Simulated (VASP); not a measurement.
# CdH2SO in VASP: single point with PBE

Aim: the single point of CdH2SO with PBE.

Everything below comes from runs of VASP 6.6.1. Logs are shortened: lines on timing, memory, paths and dates and some standing lists are left out, and cuts for length are marked.

### Step 1. The cell of the first run

The cell holds a slab with vacuum, 5 atoms: a = 3.925 Å, b = 3.925 Å, c = 33.006 Å, α = 90.00°, β = 90.00°, γ = 120.00°.

### Step 2. Single point, PBE, non-collinear spin, zero start, spin-orbit coupling

INCAR reads:

```
ALGO = Normal ; DIPOL = 0.5 0.5 0.306
EDIFF = 1E-6 ; ENCUT = 520
GGA = PE ; GGA_COMPAT = F
IDIPOL = 3 ; ISIF = 2
ISMEAR = 0 ; LASPH = T
LCHARG = F ; LDIPOL = T
LNONCOLLINEAR = T ; LORBIT = 11
LORBMOM = T ; LREAL = F
LSORBIT = T ; LWAVE = F
MAGMOM = 0 0 0 0 0 0 0 0 0 0 0 0 0 0 0 ; NBANDS = 41
NELM = 150 ; PREC = Accurate
SIGMA = 0.01
```

KPOINTS reads:

```
k-points
0
Gamma
  8 8 1
```

POSCAR reads:

```
CdH2SO
1.0
    3.9248797561     -0.0000000029      0.0000000000
   -1.9624398755      3.3990455771      0.0000000000
    0.0000000000      0.0000000000     33.0055479164
Cd S O H
1 1 1 2
Direct
    0.3333333333      0.6666666667      0.2998494674
    0.0000000000      0.0000000000      0.3394626511
    0.6666666667      0.3333333333      0.2687652010
    0.0000000000      0.0000000000      0.3803656861
    0.6666666667      0.3333333333      0.2393122827
```

Potentials or basis: VASP PAW PBE potentials, release 64 (Cd, S, O, H).

On the command line:

```console
$ cat potpaw_PBE.64/Cd/POTCAR potpaw_PBE.64/S/POTCAR potpaw_PBE.64/O/POTCAR potpaw_PBE.64/H/POTCAR > POTCAR
$ mpirun -np 1 vasp_ncl > vasp.out
```

OUTCAR:

```text
EDIFF = 1E-6
   ENCUT = 520
   GGA = PE
   ISIF = 2
   ISMEAR = 0
   LASPH = T
   LNONCOLLINEAR = T
   LORBIT = 11
   LREAL = F
   LSORBIT = T
   NELM = 150
   PREC = Accurate

 ion  position               nearest neighbor table
   1  0.333  0.667  0.300-   3 2.49   3 2.49   3 2.49   2 2.62   2 2.62   2 2.62
   2  0.000  0.000  0.339-   4 1.35   1 2.62   1 2.62   1 2.62
   3  0.667  0.333  0.269-   5 0.97   1 2.49   1 2.49   1 2.49
   4  0.000  0.000  0.380-   2 1.35
   5  0.667  0.333  0.239-   3 0.97

  LATTYP: Found a hexagonal cell.
 ALAT       =     3.9248797561
 C/A-ratio  =     8.4093144166

  Lattice vectors:

 A1 = (   3.9248797561,  -0.0000000029,   0.0000000000)
 A2 = (  -1.9624398755,   3.3990455771,   0.0000000000)
 A3 = (   0.0000000000,   0.0000000000,  33.0055479164)

Analysis of symmetry for initial positions (statically):
=====================================================================
 Subroutine PRICEL returns:
 Original cell was already a primitive cell.

 Routine SETGRP: Setting up the symmetry group for a
 hexagonal supercell.

 Subroutine GETGRP returns: Found  6 space group operations
 (whereof  6 operations were pure point group operations)
 out of a pool of 24 trial point group operations.

The static configuration has the point symmetry C_3v.

Analysis of symmetry for dynamics (positions and initial velocities):
=====================================================================
 Subroutine PRICEL returns:
 Original cell was already a primitive cell.

 Routine SETGRP: Setting up the symmetry group for a
 hexagonal supercell.

 Subroutine GETGRP returns: Found  6 space group operations
 (whereof  6 operations were pure point group operations)
 out of a pool of 24 trial point group operations.

The dynamic configuration has the point symmetry C_3v.

Analysis of structural, dynamic, and magnetic symmetry:
=====================================================================
 Subroutine PRICEL returns:
 Original cell was already a primitive cell.

 Routine SETGRP: Setting up the symmetry group for a
 hexagonal supercell.

 Subroutine GETGRP returns: Found  6 space group operations
 (whereof  6 operations were pure point group operations)
 out of a pool of 24 trial point group operations.

The overall configuration has the point symmetry C_3v.

 Subroutine INISYM returns: Found  6 space group operations
 (whereof  6 operations are pure point group operations),
 and found     1 'primitive' translations

----------------------------------------------------------------------------------------

                                     Primitive cell

  volume of cell :     440.3219

  direct lattice vectors                    reciprocal lattice vectors
     3.924879756 -0.000000003  0.000000000     0.254784876  0.147100116  0.000000000
    -1.962439876  3.399045577  0.000000000     0.000000000  0.294200233  0.000000000
     0.000000000  0.000000000 33.005547916     0.000000000  0.000000000  0.030297937

  length of vectors
     3.924879756  3.924879756 33.005547916     0.294200233  0.294200233  0.030297937

  position of ions in fractional coordinates (direct lattice)
     0.333333333  0.666666667  0.299849467
     0.000000000  0.000000000  0.339462651
     0.666666667  0.333333333  0.268765201
     0.000000000  0.000000000  0.380365686
     0.666666667  0.333333333  0.239312283

  ion indices of the primitive-cell ions
   primitive index   ion index
                 1           1
                 2           2
                 3           3
                 4           4
                 5           5

[... 114 lines left out ...]

 E-fermi :  -3.3539     XC(G=0):  -1.7726

 val. band max:       -3.4516820202   @ k =   0.0000   0.0000   0.0000
 cond. band min:      -1.9667590950   @ k =   0.0000   0.0000   0.0000
 fundamental gap:      1.4849229252
 Fermi energy:        -3.3538544437

 k-point     1 :       0.0000    0.0000    0.0000
  band No.  band energies     occupation
      1     -21.8508      1.00000
      2     -21.8508      1.00000
      3     -16.0981      1.00000
      4     -16.0981      1.00000
      5     -11.1441      1.00000
      6     -11.1441      1.00000
[... 604 lines left out ...]
     37       4.0518      0.00000
     38       4.0774      0.00000
 [bands above 38 left out]

------------------------ aborting loop because EDIFF is reached ----------------------------------------

 vacuum level on the upper side and lower side of the slab       (xc-potential included)         0.306        -0.428

  FORCE on cell =-STRESS in cart. coord.  units (eV):
  Direction    XX          YY          ZZ          XY          YZ          ZX
  --------------------------------------------------------------------------------------
  -------------------------------------------------------------------------------------
  Total        0.1098436      0.1098436      0.0421949      0.0000000     -0.0000000      0.0000000
  in kB        0.3996825      0.3996825      0.1535326      0.0000000     -0.0000000      0.0000000
  external PRESSURE =       0.3176326 kB  Pullay stress =       0.0000000 kB

 VOLUME and BASIS-vectors are now :
 -----------------------------------------------------------------------------
  energy-cutoff  :      520.00
  volume of cell :      440.32
      direct lattice vectors                 reciprocal lattice vectors
     3.924879756 -0.000000003  0.000000000     0.254784876  0.147100116  0.000000000
    -1.962439876  3.399045577  0.000000000     0.000000000  0.294200233  0.000000000
     0.000000000  0.000000000 33.005547916     0.000000000  0.000000000  0.030297937

 POSITION                                       TOTAL-FORCE (eV/Angst)
 -----------------------------------------------------------------------------------
      0.00000      2.26603      9.89670        -0.000000     -0.000000      0.016200
      0.00000      0.00000     11.20415         0.000000      0.000000      0.111555
      1.96244      1.13302      8.87074         0.000000     -0.000000      0.080189
      0.00000      0.00000     12.55418        -0.000000      0.000000     -0.081954
      1.96244      1.13302      7.89863        -0.000000      0.000000     -0.125990
 -----------------------------------------------------------------------------------
    total drift:                               -0.000000      0.000000      0.000847

  FREE ENERGIE OF THE ION-ELECTRON SYSTEM (eV)
  ---------------------------------------------------
  free  energy   TOTEN  =       -19.4679783022 eV

  energy  without entropy=      -19.4679783022  energy(sigma->0) =      -19.46797830

 vacuum level on the upper side and lower side of the slab         1.146         0.383

 orbital moment (x)

 # of ion     p       d       tot
 ----------------------------------------
  1        -0.000   0.000   0.000
  2         0.000   0.000   0.000
  3        -0.000   0.000  -0.000
  4         0.000   0.000   0.000
  5         0.000   0.000   0.000
 ----------------------------------------
            0.000   0.000   0.000

 orbital moment (y)

 # of ion     p       d       tot
 ----------------------------------------
  1         0.000   0.000   0.000
  2         0.000   0.000   0.000
  3         0.000   0.000   0.000
  4         0.000   0.000   0.000
  5        -0.000   0.000  -0.000
 ----------------------------------------
            0.000   0.000   0.000

 orbital moment (z)

 # of ion     p       d       tot
 ----------------------------------------
  1         0.000  -0.000  -0.000
  2         0.000   0.000   0.000
  3        -0.000   0.000  -0.000
  4        -0.000   0.000  -0.000
  5        -0.000   0.000  -0.000
 ----------------------------------------
           -0.000  -0.000  -0.000

 Spin-Orbit-Coupling matrix elements

 Ion:    1  E_soc:     -0.0506404
 l=   1
     0.0000000    -0.0016838    -0.0018070
    -0.0016838     0.0000000    -0.0016838
    -0.0018070    -0.0016838     0.0000000
 l=   2
     0.0000000    -0.0013308     0.0000000    -0.0013308    -0.0053614
    -0.0013308     0.0000000    -0.0040694    -0.0013221    -0.0013308
     0.0000000    -0.0040694     0.0000000    -0.0040694     0.0000000
    -0.0013308    -0.0013221    -0.0040694     0.0000000    -0.0013308
    -0.0053614    -0.0013308     0.0000000    -0.0013308     0.0000000
 l=   3
     0.0000000     0.0000000     0.0000000     0.0000000     0.0000000     0.0000000     0.0000000
     0.0000000     0.0000000     0.0000000     0.0000000     0.0000000     0.0000000     0.0000000
     0.0000000     0.0000000     0.0000000     0.0000000     0.0000000     0.0000000     0.0000000
     0.0000000     0.0000000     0.0000000     0.0000000     0.0000000     0.0000000     0.0000000
[... 69 lines left out ...]
 l=   2
     0.0000000     0.0000000     0.0000000     0.0000000     0.0000000
     0.0000000     0.0000000     0.0000000     0.0000000     0.0000000
     0.0000000     0.0000000     0.0000000     0.0000000     0.0000000
     0.0000000     0.0000000     0.0000000     0.0000000     0.0000000
     0.0000000     0.0000000     0.0000000     0.0000000     0.0000000
 l=   3
     0.0000000     0.0000000     0.0000000     0.0000000     0.0000000     0.0000000     0.0000000
     0.0000000     0.0000000     0.0000000     0.0000000     0.0000000     0.0000000     0.0000000
     0.0000000     0.0000000     0.0000000     0.0000000     0.0000000     0.0000000     0.0000000
     0.0000000     0.0000000     0.0000000     0.0000000     0.0000000     0.0000000     0.0000000
     0.0000000     0.0000000     0.0000000     0.0000000     0.0000000     0.0000000     0.0000000
     0.0000000     0.0000000     0.0000000     0.0000000     0.0000000     0.0000000     0.0000000
     0.0000000     0.0000000     0.0000000     0.0000000     0.0000000     0.0000000     0.0000000

 total charge

# of ion       s       p       d       tot
------------------------------------------
    1        0.335   0.239   9.612  10.187
    2        1.320   2.464   0.000   3.784
    3        1.566   3.464   0.000   5.030
    4        0.552   0.037   0.000   0.589
    5        0.634   0.121   0.000   0.755
--------------------------------------------------
tot          4.407   6.325   9.612  20.345

 magnetization (x)

# of ion       s       p       d       tot
------------------------------------------
    1        0.000   0.000   0.000   0.000
    2        0.000   0.000   0.000   0.000
    3       -0.000   0.000   0.000  -0.000
    4        0.000  -0.000   0.000   0.000
    5        0.000   0.000   0.000   0.000
--------------------------------------------------
tot         -0.000   0.000   0.000   0.000

 magnetization (y)

# of ion       s       p       d       tot
------------------------------------------
    1        0.000   0.000   0.000   0.000
    2       -0.000   0.000   0.000   0.000
    3        0.000   0.000   0.000   0.000
    4        0.000   0.000   0.000   0.000
    5        0.000   0.000   0.000   0.000
--------------------------------------------------
tot         -0.000   0.000   0.000   0.000

 magnetization (z)

# of ion       s       p       d       tot
------------------------------------------
    1        0.000   0.000   0.000   0.000
    2        0.000   0.000   0.000   0.000
    3        0.000   0.000   0.000   0.000
    4        0.000   0.000   0.000   0.000
    5        0.000   0.000   0.000   0.000
--------------------------------------------------
tot          0.000   0.000   0.000   0.000
```

It took 14 min on 1 thread of AMD EPYC 9R45 (Zen 5), shared host; peak memory 1.6 GiB.

Results:

```yaml
Free_energy: -19.4680 eV
Largest_force: 0.126 eV/Å
Net_moment: 0.00 μB per cell
Valence_electrons_inside_the_program's_atomic_spheres: Cd 10.19; S 3.78; O 5.03; H 0.59, 0.76
```

Forces on the atoms (eV/Å):
```
Cd   0.000  0.000  0.016
S    0.000  0.000  0.112
O    0.000  0.000  0.080
H    0.000  0.000 -0.082
H    0.000  0.000 -0.126
```

Moments on the atoms (μB; x, y, z):
```
Cd  0.00 0.00 0.00
S   0.00 0.00 0.00
O   0.00 0.00 0.00
H   0.00 0.00 0.00
H   0.00 0.00 0.00
```
